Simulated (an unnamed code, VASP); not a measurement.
## Be3N2 in two plane-wave programs

Wanted: the spread between two codes on one cell, functional and k mesh. The cell is taken from a series of runs on this material, whose earlier steps may have relaxed, scaled, displaced or heated it; both programs get it as it stands.

Program: the unnamed code. Level of theory: plane waves, with VASP 6.6.1 beside it; HSE06. Results are calculated unless marked as measured.

## Step 1: Set-up

It takes space group Cm (No. 8, monoclinic). Conventional cell: a = 4.918 Å, b = 2.825 Å, c = 5.135 Å, α = 90.00°, β = 108.62°, γ = 90.00°. Be has 3 N at 1.64 to 1.65 Å nearest. Be has 4 N at 1.66 to 1.85 Å nearest. Be has 4 N at 1.68 to 1.78 Å nearest. N has 5 Be at 1.64 to 1.68 Å nearest. Nearest to N lie 6 Be at 1.77 to 1.85 Å. Farther neighbours and most contacts between anions are not listed.

## Step 2: VASP: single point, HSE06

A single point takes one fixed geometry, so differences don't come from the geometry; what else differs is listed under the comparison.

Lines of VASP's logs that name or quote its potential files are left out.

The run reads the wave functions of an earlier VASP run, which isn't shown here.

Contents of INCAR:

```
SYSTEM = Be3N2
PREC = Accurate
ENCUT = 520
EDIFF = 1E-06
NELM = 100
ISMEAR = 0
SIGMA = 0.01
LREAL = .FALSE.
ALGO = Normal
LHFCALC = .TRUE.
AEXX = 0.25
GGA = PE
HFSCREEN = 0.208
LASPH = .TRUE.
NBANDS = 14
PRECFOCK = Fast
LORBIT = 11
LWAVE = .FALSE.
LCHARG = .FALSE.
KPAR = 8
ISIF = 2
```

Contents of POSCAR:

```
Be3N2
1.0
    1.4127060302      0.8197248310      4.8662156628
   -1.4127060302      0.8197248310      4.8662156628
    0.0000000000     -1.6394496620      4.8662156628
Be N
3 2
Direct
    0.8597025183      0.8597025183      0.8577909152
    0.3166852378      0.3166852378      0.3193968336
    0.0890922078      0.0890922078      0.0885105965
    0.2040940048      0.2040940048      0.2039872475
    0.7085260313      0.7085260313      0.7084144073
```

Contents of KPOINTS:

```
Automatic mesh
0
Gamma
6 6 6
0 0 0
```

The projector-augmented-wave data sets are Be and N (PBE family, release 64).

The run is started by

```console
$ mpirun -np 8 vasp_std
```

Numbers of over 12 decimals in the logs are rounded to 6 here.

Output:

```text
[banner, memory and clock lines left out]
running    8 mpi-ranks, on    1 nodes
 distrk:  each k-point on    1 cores,    8 groups
 distr:  one band on    1 cores,    1 groups

 POSCAR found type information on POSCAR BeN
 POSCAR found :  2 types and       5 ions
|                                                                             |
|           W    W    AA    RRRRR   N    N  II  N    N   GGGG   !!!           |
|           W    W   A  A   R    R  NN   N  II  NN   N  G    G  !!!           |
|           W    W  A    A  R    R  N N  N  II  N N  N  G       !!!           |
|           W WW W  AAAAAA  RRRRR   N  N N  II  N  N N  G  GGG   !            |
|           WW  WW  A    A  R   R   N   NN  II  N   NN  G    G                |
|           W    W  A    A  R    R  N    N  II  N    N   GGGG   !!!           |
|                                                                             |
|     For optimal performance we recommend to set                             |
|       NCORE = 2 up to number-of-cores-per-socket                            |
|     NCORE specifies how many cores store one orbital (NPAR=cpu/NCORE).      |
|     This setting can greatly improve the performance of VASP for DFT.       |
|     The default, NCORE=1 might be grossly inefficient on modern             |
|     multi-core architectures or massively parallel machines. Do your        |
|     Unfortunately you need to use the default for GW and RPA                |
|     calculations (for HF NCORE is supported but not extensively tested      |
|     yet).                                                                   |
|                                                                             |

 LDA part: xc-table for (Slater+PW92), standard interpolation
 found WAVECAR, reading the header
 POSCAR, INCAR and KPOINTS ok, starting setup
 FFT: planning ... GRIDC
 FFT: planning ... GRID_SOFT
 FFT: planning ... GRID
 reading WAVECAR
 the WAVECAR file was read successfully
 initial charge from wavefunction
 entering main loop
       N       E                     dE             d eps       ncg     rms          rms(c)
DAV:   1    -0.375376281819E+02   -0.37538E+02   -0.40053E-01  2042   0.707E+00    0.523E-01
DAV:   2    -0.375410768871E+02   -0.34487E-02   -0.79363E-03  2672   0.792E-01    0.351E-01
DAV:   3    -0.375403631936E+02    0.71369E-03   -0.22430E-04  2624   0.141E-01    0.205E-01
DAV:   4    -0.375401175604E+02    0.24563E-03   -0.11142E-04  2690   0.919E-02    0.118E-01
DAV:   5    -0.375400432031E+02    0.74357E-04   -0.28206E-05  2690   0.485E-02    0.681E-02
DAV:   6    -0.375400178203E+02    0.25383E-04   -0.69373E-06  2612   0.268E-02    0.385E-02
DAV:   7    -0.375400095537E+02    0.82666E-05   -0.28621E-06  2474   0.174E-02    0.215E-02
DAV:   8    -0.375400070076E+02    0.25461E-05   -0.87495E-07  1534   0.102E-02    0.123E-02
DAV:   9    -0.375400062734E+02    0.73422E-06   -0.41427E-07  1318   0.702E-03
   1 F= -.37540006E+02 E0= -.37540006E+02  d E =-.484508E-93
```

Parts of OUTCAR (step 2):

```text
ion  position               nearest neighbor table
   1  0.860  0.860  0.858-   4 1.64   4 1.64   4 1.65   3 2.23   3 2.23   3 2.23
   2  0.317  0.317  0.319-   4 1.66   5 1.83   5 1.83   5 1.85   3 2.24   3 2.24   3 2.24
   3  0.089  0.089  0.089-   4 1.68   5 1.77   5 1.77   5 1.78   1 2.23   1 2.23   1 2.23   2 2.24
                             2 2.24   2 2.24
   4  0.204  0.204  0.204-   1 1.64   1 1.64   1 1.65   2 1.66   3 1.68
   5  0.709  0.709  0.708-   3 1.77   3 1.77   3 1.78   2 1.83   2 1.83   2 1.85

  LATTYP: Found a base centered monoclinic cell.
 ALAT       =     4.9183489860
 B/A-ratio  =     0.5744635178
 C/A-ratio  =     1.0440421181
 COS(beta)  =    -0.3192719217

 Subroutine GETGRP returns: Found  2 space group operations
 (whereof  2 operations were pure point group operations)

The static configuration has the point symmetry C_1h.

 Found     68 irreducible k-points:

   k-points           NKPTS =     68   k-points in BZ     NKDIM =    216   number of bands    NBANDS=     14

   dimension x,y,z NGX =    40 NGY =   40 NGZ =   40
   dimension x,y,z NGXF=    80 NGYF=   80 NGZF=   80

   ENCUT  =  520.0 eV  38.22 Ry    6.18 a.u.   9.54  9.54  9.55*2*pi/ulx,y,z

   NELECT =      16.0000    total number of electrons

 k-points in reciprocal lattice and weights: Automatic mesh
   0.00000000  0.00000000  0.00000000       0.005
   0.16666667  0.00000000  0.00000000       0.019
   0.33333333  0.00000000  0.00000000       0.019
   0.50000000 -0.00000000  0.00000000       0.009
   0.16666667  0.16666667  0.00000000       0.009
   0.33333333  0.16666667  0.00000000       0.019
   0.50000000  0.16666667  0.00000000       0.019
  -0.33333333  0.16666667 -0.00000000       0.019
  -0.16666667  0.16666667  0.00000000       0.009
[...]
-0.33333333  0.33333333  0.50000000       0.009
   0.50000000  0.50000000  0.50000000       0.005

  exchange ACFDT corr.  =         0.00000000  see jH, gK, PRB 81, 115126

 average (electrostatic) potential at core
       1 -29.4390       2 -30.6376       3 -30.5729       4 -55.2422       5 -56.3092

 E-fermi :   5.2572

 k-point     1 :       0.0000    0.0000    0.0000
  band No.  band energies     occupation
    ...
      4       3.8624      2.00000
      5       3.8845      2.00000
      6       4.6429      2.00000
      7       5.0747      2.00000
      8       5.1142      2.00000
      9      12.6590      0.00000
     10      14.5252      0.00000
     11      15.0514      0.00000
     12      15.1361      0.00000
     13      17.9086      0.00000
    ...

 k-point     2 :       0.1667    0.0000    0.0000
  band No.  band energies     occupation
    ...
      4       2.0366      2.00000
      5       3.2779      2.00000
      6       3.3710      2.00000
      7       4.3757      2.00000
      8       4.4038      2.00000
      9      13.5097      0.00000
     10      14.2417      0.00000
     11      15.9279      0.00000
     12      16.3363      0.00000
     13      17.2557      0.00000
    ...

 k-point     3 :       0.3333    0.0000    0.0000
  band No.  band energies     occupation
    ...
      4      -0.5265      2.00000
      5       0.7149      2.00000
      6       2.3314      2.00000
      7       3.2458      2.00000
      8       3.4073      2.00000
      9      12.7099      0.00000
     10      13.8709      0.00000
     11      16.7187      0.00000
     12      16.9988      0.00000
     13      18.1314      0.00000
    ...

  Total       -0.0740397     -0.4330761     -0.4335062      0.0000000     -0.0005228      0.0000000
  in kB       -3.5084291    -20.5216494    -20.5420342      0.0000000     -0.0247729      0.0000000
  external PRESSURE =     -14.8573709 kB  Pullay stress =       0.0000000 kB

  energy-cutoff  :      520.00
  volume of cell :       33.81
      direct lattice vectors                 reciprocal lattice vectors
     1.412706030  0.819724831  4.866215663     0.353930676  0.203320261  0.068499499
    -1.412706030  0.819724831  4.866215663    -0.353930676  0.203320261  0.068499499
     0.000000000 -1.639449662  4.866215663     0.000000000 -0.406640522  0.068499499

 POSITION                                       TOTAL-FORCE (eV/Angst)
 -----------------------------------------------------------------------------------
      0.00000      0.00313     12.54119         0.000000     -0.005558      0.002861
      0.00000     -0.00445      4.63637         0.000000     -0.002515      0.014842
      0.00000      0.00095      1.29780         0.000000     -0.001857     -0.033188
      0.00000      0.00018      2.97898         0.000000      0.004452      0.047335
      0.00000      0.00018     10.34298         0.000000      0.005478     -0.031850
 -----------------------------------------------------------------------------------
    total drift:                               -0.000000      0.000001      0.000053

  FREE ENERGIE OF THE ION-ELECTRON SYSTEM (eV)
  ---------------------------------------------------
  free  energy   TOTEN  =       -37.5400062734 eV

  energy  without entropy=      -37.5400062734  energy(sigma->0) =      -37.54000627

 total charge
# of ion       s       p       d       tot
------------------------------------------
    1        0.494   0.915   0.000   1.409
    2        0.408   0.754   0.000   1.162
    3        0.432   0.848   0.000   1.280
    4        1.218   2.746   0.000   3.964
    5        1.206   2.637   0.000   3.843
--------------------------------------------------
tot          3.758   7.901   0.000  11.659

[... 3 further parts left out ...]
```

The run ends at a pressure of -1.49 GPa, with forces up to 0.048 eV/Å.

(Part 1 of 2 ends here.)

[Lines on the potential files, build, host, timing and source positions are cut from VASP's logs without a mark.]

[Logs are printed without paths, hosts, clocks, repeated set-up lines and the standing remarks that a program may print on its own settings, such as how far it seeks lower states.]

[Hosts, paths, dates, database ids (printed as entryN), source tags and the programs' standing remarks are cut or masked in the printed files.]

[VASP runs that did not converge can be left out without a line of their own.]
